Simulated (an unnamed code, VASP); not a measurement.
# Cross-check of SiC (Moissanite 3C) between VASP and the unnamed code, part 2 of 2

One calculation is typed for both programs; each brings its own data sets. How far apart do they land? The cell is taken from a series of runs on this material, whose earlier steps may have relaxed, scaled, displaced or heated it; both programs get it as it stands.

VASP 6.6.1 and the unnamed code.

So far: The starting structure; VASP: zone-centre phonons, LDA.

**3. The unnamed code: zone-centre phonons, LDA**

Level of this step: the unnamed code beside VASP: Kohn-Sham DFT, plane waves, LDA (unnamed code).

The unnamed code runs on its PAW soft_1 files.

The same cell, functional (in two slightly different forms) and mesh now go to the unnamed code, which takes its cutoff from its data sets.

File input.yaml:

```yaml
crystal:
  lattice:
    - [0.0, 2.2511154944, 2.0998833777]
    - [2.2511154944, 0.0, 2.0998833777]
    - [2.2511154944, 2.2511154944, 0.0]
  atoms:
    - { symbol: C, position: [0.75, 0.75, 0.75] }
    - { symbol: Si, position: [0.0, 0.0, 0.0] }
kpoints:
  mp_grid: { grid: [12, 12, 12] }
hamiltonian:
  xc: lda
  pseudopotentials: { kind: paw, paw: { folder: soft_1 }, xc_functional: pbe }
scf:
  occupations: { method: fixed }
output:
  eigenvalues: true
phonons:
  method: dfpt
  dielectric: true
  rigid_motions: translations
```

Started as:

```bash
> dft run input.yaml --threads 4 --pin off --max-ram 10240MiB --backend cpu --events-out ev --progress --plain --runs-dir out
```

Numbers of over 12 decimals in the logs are rounded to 6 here.

The program printed:

```text
Engine: dft, aarch64-unknown-linux-gnu
Pseudopotentials: kind: paw
Pseudopotential: C, paw, valence charge 4, recommended cutoff 420 eV (normal), soft_1/C.paw
Pseudopotential: Si, paw, valence charge 4, recommended cutoff 420 eV (normal), soft_1/Si.paw
Functional definition: SPW92
  exchange = slater_x
  correlation = pw_c
Crystal: 2 atoms, lattice volume = 21.282 Å³
Basis set: ecut = 420 eV, 411 PW (Γ), exchange–correlation on 48×48×48 points (8 copies of the dense FFT grid, shifted against one another)
Bands: 8, of which v1, the nominal top of the filled ones, is band 4 counted from 1 (3 counted from 0)
Symmetry: 8 space group operations
k-points: 868 of 1728 (irreducible under 1 space group operation, time reversal used)
Non-local potential: C, projectors of the file, l = 0: 2, l = 1: 2, l = 2: 1
Non-local potential: Si, projectors of the file, l = 0: 2, l = 1: 2, l = 2: 1
PAW form: soft (Blöchl's): semilocal exchange-correlation on the pseudo side does not see the compensation charge
PAW frozen core: C, regenerated for the run's functional, and the local potential with it (the file was generated under x = pbe(κ = 0.804, μ = 0.219515), c = pbe(β = 0.066725))
PAW frozen core: Si, regenerated for the run's functional, and the local potential with it (the file was generated under x = pbe(κ = 0.804, μ = 0.219515), c = pbe(β = 0.066725))
PAW one-centre angular grid: C, 110 points (default); XC on 64 Gauss nodes
PAW one-centre angular grid: Si, 110 points (default); XC on 64 Gauss nodes
Initial density: superposition of atomic densities (chi_scale 0.1, normalization cell, long waves kept (reshape's long-wave potential 0.00 eV rms))
Initial wavefunctions: pseudopotential atomic-orbital guess
Functional: x = slater, c = lda
SCF iter   1: F=—  HF=-853.572459 eV  |F-HF|=—  |Δ(HF+E_count)|=         —  Δρ=1.31e-1  dr2=4.56e0  ethr=3.10e-3  ⟨swp⟩=4.6  Hψ=48431  notcnv=0  defer=1068
preconditioner: auto → none  [insulator: Δε(μ)=2.674 eV  Ē_g=14.331 eV  n_scr=0 (ndim 8)  ℏωp=22.8 eV  f_vac=0.000  ε∞_Penn≈3.5]
SCF iter   2: F=—  HF=-852.240263 eV  |F-HF|=—  |Δ(HF+E_count)|=    1.33e0  Δρ=5.09e-2  dr2=3.82e-1  ethr=3.10e-3  ⟨swp⟩=3.0  Hψ=22355  notcnv=0  defer=1682
SCF iter   3: F=—  HF=-852.130641 eV  |F-HF|=—  |Δ(HF+E_count)|=   1.10e-1  Δρ=1.87e-2  dr2=3.96e-2  ethr=3.10e-3  ⟨swp⟩=2.3  Hψ=12795  notcnv=0  defer=1670
SCF iter   4: F=—  HF=-852.121929 eV  |F-HF|=—  |Δ(HF+E_count)|=   8.71e-3  Δρ=1.25e-3  dr2=1.75e-4  ethr=4.95e-4  ⟨swp⟩=2.0  Hψ=8683  notcnv=0  defer=1728
SCF iter   5: F=—  HF=-852.122013 eV  |F-HF|=—  |Δ(HF+E_count)|=   8.34e-5  Δρ=1.82e-4  dr2=2.38e-6  ethr=2.19e-6  ⟨swp⟩=2.3  Hψ=10874  notcnv=0  defer=1718
SCF iter   6: F=—  HF=-852.122014 eV  |F-HF|=—  |Δ(HF+E_count)|=   1.75e-6  Δρ=4.51e-5  dr2=1.99e-7  ethr=2.98e-8  ⟨swp⟩=2.2  Hψ=10471  notcnv=0  defer=134
SCF iter   7: F=—  HF=-852.122015 eV  |F-HF|=—  |Δ(HF+E_count)|=   1.64e-7  Δρ=8.25e-6  dr2=5.98e-9  ethr=2.49e-9  ⟨swp⟩=1.0  Hψ=6960  notcnv=0  defer=5
SCF iter   8: F=-852.122015 eV  HF=-852.122015 eV  |F-HF|=5.23e-12  |Δ(HF+E_count)|=  9.06e-10  Δρ=5.11e-7  dr2=2.29e-11  ethr=1.25e-12  ⟨swp⟩=6.5  Hψ=50271  notcnv=0
SCF 1 converged in 8 iterations: F = -852.122015 eV  dr2 = 2.29e-11
  greatest PAW one-centre occupation: 0.636 electrons in one spin orbital (limit 2), on the C atom at site 0 (counted from 0), in its partial waves of l = 0
NSCF: frozen V_eff on 16 k-points
DFPT response loops at Γ: preconditioner auto → none (the input reference at scf.mixing.eps_inf says where Resta's filter doesn't serve); β = 0.50; Broyden in place of MSR1
── the response to a field inside a basis, on 12×12×12 k-points: an SCF that follows is theirs, and a resumed run solves both again ──
Bands: 5, of which v1, the nominal top of the filled ones, is band 4 counted from 1 (3 counted from 0)
k-points: 468 of 1728 (irreducible under 2 space group operations, time reversal used)
Initial density: handed on by an earlier stage of this run
Initial wavefunctions: pseudopotential atomic-orbital guess (no wavefunctions were taken with the density)
Eigensolver: Dense (468 Hₖ)
SCF iter   1: F=—  HF=-852.122934 eV  |F-HF|=—  |Δ(HF+E_count)|=         —  Δρ=2.43e-4  dr2=1.60e-6  ethr=1.00e-1
preconditioner: auto → none  [insulator: Δε(μ)=0.862 eV  Ē_g=10.406 eV  n_scr=0 (ndim 8)  ℏωp=22.8 eV  f_vac=0.000  ε∞_Penn≈5.8]
SCF iter   2: F=—  HF=-852.122934 eV  |F-HF|=—  |Δ(HF+E_count)|=   9.36e-7  Δρ=1.21e-4  dr2=4.08e-7  ethr=2.00e-8
SCF iter   3: F=—  HF=-852.122935 eV  |F-HF|=—  |Δ(HF+E_count)|=   3.91e-7  Δρ=2.73e-5  dr2=1.25e-7  ethr=5.10e-9
SCF iter   4: F=-852.122935 eV  HF=-852.122935 eV  |F-HF|=2.63e-11  |Δ(HF+E_count)|=   3.28e-8  Δρ=1.88e-6  dr2=2.55e-10  ethr=1.56e-9
SCF 1 converged in 4 iterations: F = -852.122935 eV  dr2 = 2.55e-10
DFPT response loops at Γ: mixed as the last ones told, above
SCF converged after 8 iterations
Free energy (F): -852.122015 eV
Harris-Foulkes:  -852.122015 eV  (|F-HF|=5.23e-12)
Internal energy: -852.122015 eV  (E = F + TS)
E sigma→0 (E₀):  -852.122015 eV
Fermi energy:    9.194899 eV
--- Per-component energies (eV) ---
  E_band       = 24.932796
  E_kinetic    = 131.675653
  E_local      = -98.416304  (includes V_loc(G=0)·N_el)
  E_nonlocal   = 46.838307
  E_hartree    = 31.663260
  E_xc         = -104.294841
  E_vxc        = -107.966180  (∫ρ·V_xc dr)
  E_paw        = -577.401892  (= ΣΔE_a)
  E_vpaw       = -10.525239  (= ΣTr[D̂ρ^β])
  E_aug_tail   = 0.000050  (compensation charges beyond the density's cutoff)
  E_ewald      = -282.333410
  E_core_change = 0.147163  (= ΣΔE_core)
  E_smearing   = -0.000000  (= −TS)
  E_closure    = 0.000000  (closes the sum)
  Σ components = -852.122015   (vs F -852.122015, Δ=0.00e0)
--- Band table (eV; the first three rows and the last of 868) ---
  k-point 0: bands = ["-6.2014", "8.7745", "8.7745", "9.1949", "14.8099", "15.7910", "15.9984", "15.9984"]
  k-point 1: bands = ["-6.0678", "8.1607", "8.6571", "9.0171", "15.0522", "15.8444", "16.1451", "16.2489"]
  k-point 2: bands = ["-5.6708", "6.5744", "8.3668", "8.8016", "14.8680", "16.3585", "16.3646", "17.0358"]
  k-point 867: bands = ["-2.6736", "0.5035", "7.4704", "8.2320", "13.7354", "15.4460", "16.7405", "18.7283"]
--- Phonons (Γ-DFPT): 4 representative perturbations + reference, on 868 of 1728 k-points (Σ response iterations 12) ---
  k mesh reduced under 1 symmetry operation, with k and −k counted as one. Each operation leaves every solved perturbation unchanged. A smaller set is not considered because the run solves the response to a homogeneous field
  ASR residual: 2.038e-4 → 0.000e0 eV/Å²; symmetrization residual: 2.067e-7 eV/Å²
  ASR residual per site (eV/Å²): 2.04e-4 1.03e-4
  Γ frequencies (cm⁻¹): 0.00 0.00 0.00 744.49 751.94 751.94
  ε∞ (high-frequency dielectric tensor):
        7.215586    -0.000000    -0.000000
       -0.000000     7.215586    -0.000000
       -0.000000    -0.000000     6.936559
  ε⁰ (static dielectric tensor: ions relaxed, cell fixed):
       10.931762    -0.000000    -0.000000
       -0.000000    10.931762    -0.000000
       -0.000000    -0.000000    10.316484
  ε⁰ − ε∞ (ionic part):
        3.716177    -0.000000    -0.000000
       -0.000000     3.716177    -0.000000
       -0.000000    -0.000000     3.379925
  softest optical mode at Γ: 744.49 cm⁻¹; the repairs (sum rule, projections) moved no ω² at Γ by more than (2.15 cm⁻¹)²
  Born effective charges Z* (e; rows j = field, columns β = displacement):
    site 0:
        -2.76508    0.00000    0.00000
         0.00000   -2.76508   -0.00000
         0.00000    0.00000   -2.61089
    site 1:
         2.76508   -0.00000   -0.00000
        -0.00000    2.76508    0.00000
        -0.00000   -0.00000    2.61089
  Z* charge neutrality: 8.651e-4 e pre-enforcement
  solved inside a basis spanned on kpoints, on 12×12×12 k-points, its susceptibility summed on 16×16×16: ε∞ is read to err by 2.0e-2, Z* by 9.7e-3 e (field_mesh: kpoints solves on kpoints); Z* is corrected for what the basis lacks
  optical modes at Γ without the LO–TO term, one row a degenerate level:
      ω (cm⁻¹)  modes    IR ((D/Å)²/amu)
        744.49      1            18.6933
        751.94      2            41.9330
  optical modes at Γ + LO–TO along q̂ = [1.0000, 0.0000, 0.0000]:
      ω (cm⁻¹)  modes    IR ((D/Å)²/amu)
        744.49      1            18.6933
        751.94      1            20.9665
        925.54      1            20.9665
  optical modes at Γ + LO–TO along q̂ = [0.0000, 1.0000, 0.0000]:
      ω (cm⁻¹)  modes    IR ((D/Å)²/amu)
        744.49      1            18.6933
        751.94      1            20.9665
        925.54      1            20.9665
  optical modes at Γ + LO–TO along q̂ = [0.0000, 0.0000, 1.0000]:
      ω (cm⁻¹)  modes    IR ((D/Å)²/amu)
        751.94      2            41.9330
        907.93      1            18.6933
```

It took 26 s on 4 threads of Arm Neoverse V2, shared host; peak memory 0.92 GiB.

**4. Side by side**

Known differences besides the potentials themselves: fixed occupations in the unnamed code, narrow Gaussian smearing in VASP; VASP's response is taken on the typed mesh, the unnamed code refines its own for the field response alone; the cutoff is 420 eV in the unnamed code and 600 eV in VASP; VASP's log shows a relativistic correction to its local exchange, the unnamed code's none. Total energies have different zeros and are not compared.

Compared:

```
                                     quantity  unnamed  VASP  difference
                                        ε∞ xx    7.22   7.23     -0.13 %
                                        ε∞ yy    7.22   7.23     -0.13 %
                                        ε∞ zz    6.94   6.95     -0.18 %
 Born charge of C1 (mean of the diagonal) (e)   -2.71  -2.70       -0.02
Born charge of Si2 (mean of the diagonal) (e)    2.71   2.70       +0.02
                        optical mode 1 (cm⁻¹)   744.5  744.5     +0.00 %
                   optical mode 2 to 3 (cm⁻¹)   751.9  751.9     +0.00 %
```

Modes are paired by rising frequency, not by their patterns, so a pair may set unlike modes beside each other; they are those without the splitting of longitudinal modes.

**5. Results**

- r.m.s. difference of the optical zone-centre modes, each program's sorted by frequency (zone-centre phonons, LDA): 0.0073 cm⁻¹

The r.m.s. difference of the optical zone-centre modes, each program's sorted by frequency is 0.0073 cm⁻¹ (zone-centre phonons, LDA). How closely two codes agree says nothing of how well the functional describes the real material.

[Lines on the potential files, build, host, timing and source positions are cut from VASP's logs without a mark.]

[Logs are printed without paths, hosts, clocks, repeated set-up lines and the standing remarks that a program may print on its own settings, such as how far it seeks lower states.]

[Hosts, paths, dates, database ids (printed as entryN), source tags and the programs' standing remarks are cut or masked in the printed files.]

[VASP runs that did not converge can be left out without a line of their own.]
